Bismuth selenide is a stack of layers, each five atoms thick, with a gap between neighbours. The functional PBEsol has no term for the long-range dispersion that helps to bind such layers, so one might expect its stack to be too tall. Does a relaxation bear that out?

**(a) What was measured, and what kind of calculation suits it?**

*Solution.* The values come from "Electronic Structure and Transport Properties of Bi2Te3 and Bi2Se3 Single Crystals" (2023, doi:10.3390/mi14101888). A crystal grown by the Bridgman–Stockbarger method was ground, and X-ray diffraction gave its hexagonal lattice constants.

| quantity, as the paper describes it | measured | unit | conditions | method | source |
| --- | --- | --- | --- | --- | --- |
| a, hexagonal setting | 4.134 | Å | – | X-ray diffraction | this paper |
| c, hexagonal setting | 28.68 | Å | – | X-ray diffraction | this paper |

The constant $a$ is the repeat within a layer, while $c$ spans three layers. The temperature of the diffraction is not stated. The paper calculates densities of states for 5, 50 and 300 K and takes the two colder structures from earlier work, so its own cell is very probably the one for 300 K. Those calculations, PBE with spin–orbit coupling, use experimental cells and therefore give no second opinion on $a$ or $c$.

A lattice constant needs only total energies, forces and stresses, which a semilocal functional supplies at modest cost. LDA usually makes cells too small. PBE usually makes them too large, above all across a weakly bound gap, which the D3(BJ) correction is meant to close. PBEsol was designed for the equilibrium lattices of solids and should fall between LDA and PBE.

**(b) How is the cell relaxed, and is it converged?**

*Solution.* VASP starts from entry 9011965 of the Crystallography Open Database. `GGA = PS` selects PBEsol, and `ISIF = 3` frees the cell's shape and volume together with the atoms.

Input file:

```
=== INCAR ===
SYSTEM = Bi2Se3
PREC = Accurate
ENCUT = 600
EDIFF = 1E-6
ISMEAR = 0
SIGMA = 0.03
LREAL = .False.
LASPH = .True.
NELM = 80
ALGO = Normal
ISIF = 3
LWAVE = .False.
LCHARG = .False.
GGA = PS
IBRION = 2
NSW = 90
EDIFFG = -0.01
=== KPOINTS ===
Automatic mesh
0
Gamma
  9 9 8
  0 0 0
=== POSCAR ===
Bi2Se3
1.0
    2.0715000000      1.1959810826      9.5453333333
   -2.0715000000      1.1959810826      9.5453333333
    0.0000000000     -2.3919621653      9.5453333333
Bi Se
2 3
Direct
    0.4008000000      0.4008000000      0.4008000000
    0.5992000000      0.5992000000      0.5992000000
    0.0000000000      0.0000000000      0.0000000000
    0.2117000000      0.2117000000      0.2117000000
    0.7883000000      0.7883000000      0.7883000000
=== PAW datasets ===
Bi_d Se (PBE set)
```

Command:

```
mpirun -np 1 vasp_std > vasp.out
```

What it prints ([...] marks what is left out):

```
--- OSZICAR ---
   1 F= -.22048092E+02 E0= -.22048092E+02  d E =-.220481E+02
   2 F= -.22051043E+02 E0= -.22051043E+02  d E =-.295091E-02
   3 F= -.22051384E+02 E0= -.22051383E+02  d E =-.329113E-02
   4 F= -.22051523E+02 E0= -.22051522E+02  d E =-.139627E-03
   5 F= -.22051698E+02 E0= -.22051698E+02  d E =-.314887E-03
--- OUTCAR ---
The static configuration has the point symmetry D_3d.
 Subroutine INISYM returns: Found 12 space group operations
 Found    185 irreducible k-points:
[...]
  in kB        0.0915388      0.0915388      0.0715374      0.0000000     -0.0000000      0.0000000
  external PRESSURE =       0.0848717 kB  Pullay stress =       0.0000000 kB
[...]
 VOLUME and BASIS-vectors are now :
  energy-cutoff  :      600.00
  volume of cell :      140.83
      direct lattice vectors                 reciprocal lattice vectors
     2.065703225  1.192634313  9.527585888     0.242048322  0.139746664  0.034986127
    -2.065703225  1.192634313  9.527585888    -0.242048322  0.139746664  0.034986127
    -0.000000000 -2.385268626  9.527585888     0.000000000 -0.279493328  0.034986127
[...]
 POSITION                                       TOTAL-FORCE (eV/Angst)
     -0.00000     -0.00000     11.44141        -0.000000     -0.000000      0.003695
     -0.00000     -0.00000     17.14135         0.000000      0.000000     -0.003695
      0.00000     -0.00000      0.00000         0.000000     -0.000000     -0.000000
     -0.00000     -0.00000      6.04386        -0.000000     -0.000000      0.002191
     -0.00000     -0.00000     22.53890         0.000000      0.000000     -0.002191
[...]
  FREE ENERGIE OF THE ION-ELECTRON SYSTEM (eV)
  free  energy   TOTEN  =       -22.0516984863 eV
  energy  without entropy=      -22.0516967959  energy(sigma->0) =      -22.05169764
[...]
 reached required accuracy - stopping structural energy minimisation
[...]
```

Time: 2.3 h of wall time (2.3 h of CPU time) on 1 MPI rank of Intel Xeon Platinum 8488C (Sapphire Rapids), shared host; peak memory 1.5 GiB.

The constants are read from the final direct lattice vectors: $a$ is the difference between the first two $x$ components, and $c$ is three times the common $z$ component. Because the plane-wave basis was chosen for the starting cell, a second run rebuilds it for the relaxed one and tightens the force criterion.

Input file:

```
=== INCAR ===
SYSTEM = Bi2Se3
PREC = Accurate
ENCUT = 600
EDIFF = 1E-7
ISMEAR = 0
SIGMA = 0.03
LREAL = .False.
LASPH = .True.
NELM = 80
ALGO = Normal
ISIF = 3
LWAVE = .False.
LCHARG = .False.
GGA = PS
IBRION = 2
NSW = 90
EDIFFG = -0.005
=== KPOINTS ===
Automatic mesh
0
Gamma
  9 9 8
  0 0 0
=== POSCAR ===
Bi2Se3
1.0
    2.0657032248      1.1926343129      9.5275858881
   -2.0657032248      1.1926343129      9.5275858881
   -0.0000000000     -2.3852686258      9.5275858881
  Bi              Se
     2     3
Direct
     0.4002905473597779    0.4002905473597779    0.4002905473597778
     0.5997094526402220    0.5997094526402220    0.5997094526402220
     0.0000000000000000    0.0000000000000000    0.0000000000000000
     0.2114513455071806    0.2114513455071806    0.2114513455071806
     0.7885486544928193    0.7885486544928193    0.7885486544928194
=== PAW datasets ===
Bi_d Se (PBE set)
[the cell comes from an earlier relaxation]
```

Launched with:

```
mpirun -np 1 vasp_std > vasp.out
```

Output ([...] marks what is left out):

```
--- OSZICAR ---
N       E                     dE             d eps       ncg     rms          rms(c)
[...]
DAV:  14    -0.220515973415E+02    0.35926E-06   -0.19792E-06 12240   0.886E-03    0.154E-03
DAV:  15    -0.220515973687E+02   -0.27258E-07   -0.68434E-07 10808   0.425E-03
   1 F= -.22051597E+02 E0= -.22051597E+02  d E =-.220516E+02
--- OUTCAR ---
The static configuration has the point symmetry D_3d.
 Subroutine INISYM returns: Found 12 space group operations
 Found    185 irreducible k-points:
[...]
  in kB        0.1552400      0.1552400      0.1475533      0.0000000     -0.0000000      0.0000000
  external PRESSURE =       0.1526778 kB  Pullay stress =       0.0000000 kB
[...]
 VOLUME and BASIS-vectors are now :
  energy-cutoff  :      600.00
  volume of cell :      140.83
      direct lattice vectors                 reciprocal lattice vectors
     2.065703225  1.192634313  9.527585888     0.242048322  0.139746664  0.034986127
    -2.065703225  1.192634313  9.527585888    -0.242048322  0.139746664  0.034986127
     0.000000000 -2.385268626  9.527585888     0.000000000 -0.279493328  0.034986127
[...]
 POSITION                                       TOTAL-FORCE (eV/Angst)
      0.00000      0.00000     11.44141         0.000000     -0.000000      0.004646
      0.00000      0.00000     17.14135         0.000000      0.000000     -0.004646
      0.00000      0.00000      0.00000         0.000000      0.000000      0.000000
      0.00000      0.00000      6.04386         0.000000      0.000000      0.002362
      0.00000      0.00000     22.53890         0.000000      0.000000     -0.002362
[...]
  FREE ENERGIE OF THE ION-ELECTRON SYSTEM (eV)
  free  energy   TOTEN  =       -22.0515973687 eV
  energy  without entropy=      -22.0515956709  energy(sigma->0) =      -22.05159652
[...]
 reached required accuracy - stopping structural energy minimisation
[...]
```

It took 56 min of wall time (56 min of CPU time) on 1 MPI rank of Intel Xeon Platinum 8488C (Sapphire Rapids), shared host; peak memory 1.4 GiB.

This run stops after one step with the cell unchanged. The largest force is 0.0046 eV/Å, just inside the limit of 0.005. The remaining pressure, 0.15 kB or 0.015 GPa, would stretch a crystal with a stiffness of some tens of GPa by a few hundredths of a per cent, which would matter only for agreement finer than a tenth of a per cent.

One setting is untidy. The three rhombohedral axes are equivalent, but the $9\times9\times8$ mesh treats one of them differently. At this density the effect should be slight, and an equal mesh on all three axes would check it. The two runs together took about three CPU hours on one process.

**(c) How good is the agreement, and what does it prove?**

*Solution.* The computed cell is smaller than the measured one along both axes.

| quantity | unit | measured | PBEsol: value, miss |
| --- | --- | --- | --- |
| lattice constant a | Å | 4.134 | 4.131, −0.003 (−0.1 %) |
| lattice constant c | Å | 28.68 | 28.583, −0.097 (−0.3 %) |

The calculation holds the nuclei still. Zero-point and thermal motion typically lengthen a lattice at room temperature by 0.1 to 0.5 %, and by 0.3 to 0.6 % across the layers of a chalcogenide. Allowing for this would bring both constants to the measured values or leave them a few tenths of a per cent too long. The short $c$ is thus no evidence that PBEsol binds the layers too strongly.

The measured side is uncertain too. The paper quotes no error for either constant, though it finds both in good agreement with the literature. The deposited starting cell has $a$ = 2 × 2.0715 Å, read from the first input, and $c$ = 28.64 Å. Against it PBEsol misses by −0.3 % in $a$ and −0.2 % in $c$, so which axis fares worse depends on the cell chosen. The sample's composition, Bi$_{2.01}$Se$_{2.99}$, is in good agreement with the nominal one according to the paper. Any effect of native defects on the lattice remains a conjecture.

Spin–orbit coupling is absent from these runs, although bismuth is heavy. Its effect on the cell could be as large as the misses themselves, and its sign can't be read from these outputs. Repeating the relaxation with the coupling switched on would settle this.

Why does the stack hold together at all without a dispersion term? The relaxed selenium atoms facing each other across the gap are 3.50 Å apart, close enough for their electron clouds to overlap, and there a semilocal functional does find attraction. In theory this can stand in for part of the missing dispersion, so the good $c$ may owe something to compensation.

The other functionals can't test that idea, because their relaxations ran out of time. From a starting volume of 141.89 Å³, the last cells were 137.56 for LDA, 142.25 for AM05, 141.85 for PBE+D3(BJ) and 158.29 for RPBE. PBE and r2SCAN still showed the starting volume, while PBE with a coarse mesh and a 300 eV cutoff stood at 158.05. The two large cells hint at a gap that opens without dispersion, but an unfinished cell may be only a trial step of the optimiser.

For kindred layered crystals such as Bi$_2$Te$_3$, the procedure carries over: relax, restart with a fresh basis, and allow for thermal expansion before judging the functional. The −0.3 % in $c$ does not. It belongs to one compound with selenium contacts of 3.50 Å, and where layers touch less closely, PBEsol has less overlap from which to draw its attraction.
